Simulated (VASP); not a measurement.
# Si (Fddd) in VASP: notebook

Runs on Si. Level: PBE. Tasks: single point.

All numbers are computed with VASP 6.6.1; they aren't measurements. Logs are shortened: lines on timing, memory, paths and dates and some standing lists are left out, and cuts for length are marked.

## Step 1: The cell of the first run

The structure is orthorhombic, space group Fddd (No. 70). The conventional cell has a = 4.868 Å, b = 5.470 Å, c = 6.071 Å, α = 90.00°, β = 90.00°, γ = 90.00°. Within 3.1 Å of Si (site symmetry 222) lie 4 Si at 2.38 Å.

## Step 2: Single point, PBE

INCAR

```
SYSTEM = Si
PREC = Accurate ; ENCUT = 520
EDIFF = 1E-6 ; ISMEAR = 0
SIGMA = 0.05 ; LREAL = .FALSE.
LASPH = .TRUE. ; NELM = 80
ALGO = Normal ; ISIF = 2
LWAVE = .FALSE. ; LCHARG = .TRUE.
GGA = PE ; LELF = .TRUE.
LVHAR = .TRUE. ; NBANDS = 11
```

KPOINTS

```
Automatic mesh
0
G
  8 8 8
  0 0 0
```

POSCAR

```
Si
1.0
    0.0000000000      3.0357181506      2.7348812168
    2.4340442830      0.0000000000      2.7348812168
    2.4340442830      3.0357181506      0.0000000000
Si
2
Direct
    0.5000000000      0.5000000000      0.5000000000
    0.7500000000      0.7500000000      0.7500000000
```

Potentials or basis: VASP PAW PBE potentials, release 64 (Si).

The run is started by

```sh
$ cat potpaw_PBE.64/Si/POTCAR > POTCAR
$ mpirun -np 1 vasp_std > vasp.out
```

OUTCAR:

```text
SYSTEM = Si
   PREC = Accurate
   ENCUT = 520
   EDIFF = 1E-6
   ISMEAR = 0
   LREAL = .FALSE.
   LASPH = .TRUE.
   NELM = 80
   ISIF = 2
   GGA = PE

 ion  position               nearest neighbor table
   1  0.500  0.500  0.500-   2 2.38   2 2.38   2 2.38   2 2.38
   2  0.750  0.750  0.750-   1 2.38   1 2.38   1 2.38   1 2.38

  LATTYP: Found a face centered orthorhombic cell.
 ALAT       =     4.8680885660
 B/A-ratio  =     1.1235955056
 C/A-ratio  =     1.2471910112

  Lattice vectors:

 A1 = (   0.0000000000,   3.0357181506,  -2.7348812168)
 A2 = (   2.4340442830,   3.0357181506,   0.0000000000)
 A3 = (   2.4340442830,   0.0000000000,  -2.7348812168)

Analysis of symmetry for initial positions (statically):
=====================================================================
 Subroutine PRICEL returns:
 Original cell was already a primitive cell.

 Routine SETGRP: Setting up the symmetry group for a
 face centered orthorhombic supercell.

 Subroutine GETGRP returns: Found  8 space group operations
 (whereof  4 operations were pure point group operations)
 out of a pool of  8 trial point group operations.

The static configuration has the point symmetry D_2 .
 The point group associated with its full space group is D_2h.

Analysis of symmetry for dynamics (positions and initial velocities):
=====================================================================
 Subroutine PRICEL returns:
 Original cell was already a primitive cell.

 Routine SETGRP: Setting up the symmetry group for a
 face centered orthorhombic supercell.

 Subroutine GETGRP returns: Found  8 space group operations
 (whereof  4 operations were pure point group operations)
 out of a pool of  8 trial point group operations.

The dynamic configuration has the point symmetry D_2 .
 The point group associated with its full space group is D_2h.

 Subroutine INISYM returns: Found  8 space group operations
 (whereof  4 operations are pure point group operations),
 and found     1 'primitive' translations

----------------------------------------------------------------------------------------

                                     Primitive cell

  volume of cell :      40.4165

  direct lattice vectors                    reciprocal lattice vectors
     0.000000000  3.035718151  2.734881217    -0.205419434  0.164705673  0.182823297
     2.434044283  0.000000000  2.734881217     0.205419434 -0.164705673  0.182823297
     2.434044283  3.035718151  0.000000000     0.205419434  0.164705673 -0.182823297

  length of vectors
     4.085971116  3.661167415  3.891035371     0.320545567  0.320545567  0.320545567

  position of ions in fractional coordinates (direct lattice)
     0.500000000  0.500000000  0.500000000
     0.750000000  0.750000000  0.750000000

  ion indices of the primitive-cell ions
   primitive index   ion index
                 1           1
                 2           2

----------------------------------------------------------------------------------------

 KPOINTS: Automatic mesh

Automatic generation of k-mesh.
 Grid dimensions read from file:
 generate k-points for:    8    8    8

 Generating k-lattice:

  Cartesian coordinates                     Fractional coordinates (reciprocal lattice)
    -0.025677429  0.020588209  0.022852912     0.125000000 -0.000000000 -0.000000000
     0.025677429 -0.020588209  0.022852912     0.000000000  0.125000000  0.000000000
     0.025677429  0.020588209 -0.022852912     0.000000000  0.000000000  0.125000000

  Length of vectors
     0.040068196  0.040068196  0.040068196

  Shift w.r.t. Gamma in fractional coordinates (k-lattice)
     0.000000000  0.000000000  0.000000000

 Subroutine IBZKPT returns following result:
 ===========================================

 Found     95 irreducible k-points:

 Following reciprocal coordinates:
            Coordinates               Weight
  0.000000  0.000000  0.000000      1.000000
  0.125000  0.000000 -0.000000      8.000000
  0.250000  0.000000 -0.000000      8.000000
  0.375000  0.000000  0.000000      8.000000
  0.500000  0.000000 -0.000000      4.000000
  0.125000  0.125000  0.000000      2.000000
[... 16 lines left out ...]
  0.250000 -0.000000  0.125000      8.000000
  0.375000  0.000000  0.125000      8.000000
 [... further k-points ...]
   k-points           NKPTS =     95   k-points in BZ     NKDIM =     95   number of bands    NBANDS=     11
   number of dos      NEDOS =    301   number of ions     NIONS =      2
   total plane-waves  NPLWV =  25200
   dimension x,y,z NGX =    30 NGY =   28 NGZ =   30
   dimension x,y,z NGXF=    60 NGYF=   56 NGZF=   60
   ions per type =               2
   NGX,Y,Z   is equivalent  to a cutoff of  12.21, 12.71, 12.82 a.u.
   NGXF,Y,Z  is equivalent  to a cutoff of  24.41, 25.43, 25.64 a.u.
 SYSTEM =  Si
   PREC   = accura    normal or accurate (medium, high low for compatibility)
   ISTART =      0    job   : 0-new  1-cont  2-samecut
   ICHARG =      2    charge: 1-file 2-atom 10-const
   ISPIN  =      1    spin polarized calculation?
   LNONCOLLINEAR =      F non collinear calculations
   LSORBIT =      F    spin-orbit coupling
   LASPH  =      T    aspherical Exc in radial PAW
   ENCUT  =  520.0 eV  38.22 Ry    6.18 a.u.   7.60  6.81  7.23*2*pi/ulx,y,z
   NELM   =     80;   NELMIN=  2; NELMDL= -5     # of ELM steps
   EDIFF  = 0.1E-05   stopping-criterion for ELM
   LREAL  =      F    real-space projection
   EDIFFG = 0.1E-04   stopping-criterion for IOM
   NSW    =      0    number of steps for IOM
   IBRION =     -1    ionic relax: 0-MD 1-quasi-New 2-CG
   NFREE  =      0    steps in history (QN), initial steepest desc. (CG)
   ISIF   =      2    stress and relaxation
   ISYM   =      2    0-nonsym 1-usesym 2-fastsym
   POTIM  = 0.5000    time-step for ionic-motion
   TEBEG  =    0.0;   TEEND  =   0.0 temperature during run
   PSTRESS=    0.0 pullay stress
   NELECT =       8.0000    total number of electrons
   NUPDOWN=      -1.0000    fix difference up-down
   EMIN   =  10.00;   EMAX   =-10.00  energy-range for DOS
   EFERMI =   0.00;   METHOD = LEGACY
   ISMEAR =     0;   SIGMA  =   0.05  broadening in eV -4-tet -1-fermi 0-gaus
   EFERMI_NEDOS =   21; number of points for ismear=-14 and -15
   IALGO  =     38    algorithm
   IMIX   =      4    mixing-type and parameters
     AMIX     =   0.40;   BMIX     =  1.00
     AMIX_MAG =   1.60;   BMIX_MAG =  1.00
  volume/ion in A,a.u.               =      20.21       136.37
  Fermi-wavevector in a.u.,A,eV,Ry     =   0.954081  1.802952 12.384989  0.910271
  Thomas-Fermi vector in A             =   2.082795
   LORBIT       =      0    0 simple, 1 ext, 2 COOP (PROOUT), +10 PAW based schemes
   GGA     = PE    functional components
   LHFCALC =     F    Hartree Fock is set to
   AEXX    =    0.0000 exact exchange contribution
   IVDW    =     0    specifies the selected vdW correction
   LEPSILON=     F    determine dielectric tensor
   LRPA    =     F    only Hartree local field effects (RPA)
 non-spin polarized calculation
 Gauss-broadening in eV      SIGMA  =   0.05
  energy-cutoff  :      520.00
  volume of cell :       40.42
 maximum number of plane-waves:      1105
   NGX = 15   NGY = 13   NGZ = 15

 number of electron       8.0000000 magnetization

 Free energy of the ion-electron system (eV)
  ---------------------------------------------------
  ext. energy  EPLUGINS =         0.00000000
  ---------------------------------------------------
  free energy    TOTEN  =       -10.57007968 eV

  energy without entropy =      -10.56981066  energy(sigma->0) =      -10.56994517

 E-fermi :   6.0181     XC(G=0):  -9.4274

 val. band max:        5.9588229282   @ k =   0.0000   0.0000   0.0000
 cond. band min:       6.0500107627   @ k =   0.0000   0.2500   0.2500
 fundamental gap:      0.0911878345
 Fermi energy:         6.0180556035

 k-point     1 :       0.0000    0.0000    0.0000
  band No.  band energies     occupation
      1      -6.1284      2.00000
      2       4.9087      2.00000
      3       5.9588      1.90614
      4       6.4946      0.00000
      5       8.0782      0.00000
      6       8.4614      0.00000
      7       8.5485      0.00000
      8       8.8757      0.00000
      9      11.9791      0.00000
     10      13.7048      0.00000
     11      14.5233      0.00000

 k-point     2 :       0.1250    0.0000   -0.0000
  band No.  band energies     occupation
      1      -5.9220      2.00000
      2       3.9985      2.00000
      3       5.1228      2.00000
      4       6.0685      0.15328
      5       7.8574      0.00000
      6       8.7492      0.00000
      7       9.1369      0.00000
      8      10.0083      0.00000
      9      12.0339      0.00000
     10      13.8529      0.00000
     11      14.5506      0.00000

 k-point     3 :       0.2500    0.0000   -0.0000
  band No.  band energies     occupation
      1      -5.3199      2.00000
      2       1.8696      2.00000
      3       4.3622      2.00000
      4       5.7239      2.00000
      5       7.1325      0.00000
      6       9.1991      0.00000
      7       9.6815      0.00000
      8      11.7742      0.00000
      9      13.2758      0.00000
     10      13.3629      0.00000
     11      15.5201      0.00000
[... 267 lines left out ...]
 k-point    23 :       0.2500   -0.0000    0.1250
  band No.  band energies     occupation
      1      -5.4774      2.00000
      2       2.2138      2.00000
      3       4.3826      2.00000
      4       5.1848      2.00000
      5       8.6974      0.00000
      6       8.8930      0.00000
      7      10.2462      0.00000
      8      10.5676      0.00000
      9      12.1343      0.00000
     10      14.3757      0.00000
     11      15.7682      0.00000

 k-point    24 :       0.3750    0.0000    0.1250
  band No.  band energies     occupation
      1      -4.6875      2.00000
      2       0.5333      2.00000
      3       3.2844      2.00000
      4       4.9931      2.00000
      5       8.2684      0.00000
      6       8.7608      0.00000
      7      10.7379      0.00000
      8      12.2434      0.00000
      9      14.1372      0.00000
     10      14.7857      0.00000
     11      16.0314      0.00000

 [... further k-points ...]

------------------------ aborting loop because EDIFF is reached ----------------------------------------

  FORCE on cell =-STRESS in cart. coord.  units (eV):
  Direction    XX          YY          ZZ          XY          YZ          ZX
  --------------------------------------------------------------------------------------
  -------------------------------------------------------------------------------------
  Total        1.7640642     -2.8978522      0.8048249      0.0000000      0.0000000      0.0000000
  in kB       69.9304899   -114.8757670     31.9046200      0.0000000      0.0000000      0.0000000
  external PRESSURE =      -4.3468857 kB  Pullay stress =       0.0000000 kB

 VOLUME and BASIS-vectors are now :
 -----------------------------------------------------------------------------
  energy-cutoff  :      520.00
  volume of cell :       40.42
      direct lattice vectors                 reciprocal lattice vectors
     0.000000000  3.035718151  2.734881217    -0.205419434  0.164705673  0.182823297
     2.434044283  0.000000000  2.734881217     0.205419434 -0.164705673  0.182823297
     2.434044283  3.035718151  0.000000000     0.205419434  0.164705673 -0.182823297

 POSITION                                       TOTAL-FORCE (eV/Angst)
 -----------------------------------------------------------------------------------
      2.43404      3.03572      2.73488         0.000000      0.000000      0.000000
      3.65107      4.55358      4.10232         0.000000     -0.000000     -0.000000
 -----------------------------------------------------------------------------------
    total drift:                                0.000000     -0.000000     -0.000000

  FREE ENERGIE OF THE ION-ELECTRON SYSTEM (eV)
  ---------------------------------------------------
  free  energy   TOTEN  =       -10.5700796806 eV

  energy  without entropy=      -10.5698106634  energy(sigma->0) =      -10.56994517
```

Run time: 46 s. Hardware: 1 thread of Intel Xeon Platinum 8259CL at 2.50GHz (Skylake/Cascade Lake), shared host; peak memory 0.17 GiB.

What came out:

| Property | Result |
| --- | --- |
| Free energy | -10.5701 eV |
| Pressure | -0.4 GPa |
| Band gap on the k mesh | zero (band 4 reaches 6.49 eV, above the bottom of band 5 at 5.42 eV) |

Caveat: the cell differs from its parent crystal (strain +e along x and -e along y -0.1100, strain +e along z and -e/2 along x and y +0.0000).

(Continued in part 2 of 2.)
